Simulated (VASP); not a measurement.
BiO:

```xyz
2
Lattice="1.9999 1.1546 3.1223 -1.9999 1.1546 3.1223 0.0000 -2.3093 3.1223" Properties=species:S:1:pos:R:3 pbc="T T T"
Bi    0.0000    0.0000    0.0681
O     0.0000    0.0000    2.5078
```

The cell comes from a database or a generator and needn't be the stable form of this composition.

```yaml
Program: VASP 6.6.1
Task: relaxation of cell and atoms
Functional: LDA
Potentials_or_basis: VASP PAW LDA potentials, release 64 (Bi_d, O)
Cutoff: 600 eV
k_mesh: 8 × 8 × 8
Occupations: fermi-dirac, width 0.05 eV
Spin: no spin polarisation
```

At the start: pressure -4.9 GPa; volume 21.63 Å³/atom.

Where does the relaxation end?

Over 21 steps the energy falls by 20.5 meV/atom and the volume is 20.34 Å³/atom (-6.0 %); space group R3m (No. 160, to 0.05 Å).

The path:
| step | energy change (eV) | largest force (eV/Å) | pressure (GPa) | volume (Å³) |
| --- | --- | --- | --- | --- |
| 1 | 0.0000 | 0.0433 | -4.92 | 43.26 |
| 2 | -0.0227 | 0.0052 | 3.90 | 39.23 |
| 3 | -0.0407 | 0.0151 | -0.03 | 40.76 |
| 4 | -0.0407 | 0.0143 | 0.08 | 40.71 |
| 5 | -0.0408 | 0.0065 | -0.05 | 40.77 |
| 6 | -0.0408 | 0.0021 | -0.11 | 40.80 |
| 7 | -0.0408 | 0.0067 | 0.00 | 40.74 |
| 8 | -0.0408 | 0.0080 | 0.01 | 40.73 |
| 9 | -0.0408 | 0.0109 | 0.06 | 40.71 |
| 10 | -0.0408 | 0.0086 | 0.03 | 40.73 |
| 11 | -0.0408 | 0.0081 | 0.03 | 40.73 |
| 12 | -0.0409 | 0.0090 | 0.01 | 40.74 |
| 13 | -0.0409 | 0.0120 | -0.04 | 40.75 |
| 14 | -0.0409 | 0.0117 | -0.04 | 40.75 |
| 15 | -0.0409 | 0.0104 | -0.01 | 40.72 |
| 16 | -0.0409 | 0.0077 | 0.05 | 40.68 |
| 17 | -0.0409 | 0.0025 | 0.22 | 40.59 |
| 18 | -0.0409 | 0.0065 | 0.11 | 40.66 |
| 19 | -0.0409 | 0.0056 | 0.11 | 40.66 |
| 20 | -0.0410 | 0.0033 | 0.08 | 40.66 |
| 21 | -0.0410 | 0.0013 | 0.03 | 40.68 |

Final structure:
```
CELL_PARAMETERS angstrom
1.96865 1.13660 3.02970
-1.96865 1.13660 3.02970
0.00000 -2.27320 3.02970
ATOMIC_POSITIONS crystal
Bi 0.00640 0.00640 0.00640
O 0.26860 0.26860 0.26860
```

Caveat: an odd number of electrons without spin polarisation forces a metal; a magnetic or distorted state may lie lower.

The LDA cell relaxation behind this (2 atoms in its input) took 3.9 min (wall time) on one MPI rank of AMD EPYC 9R45 (Zen 5). The command was `mpirun -np 1 vasp_std > vasp.out`. The host was shared, so the time is rough.
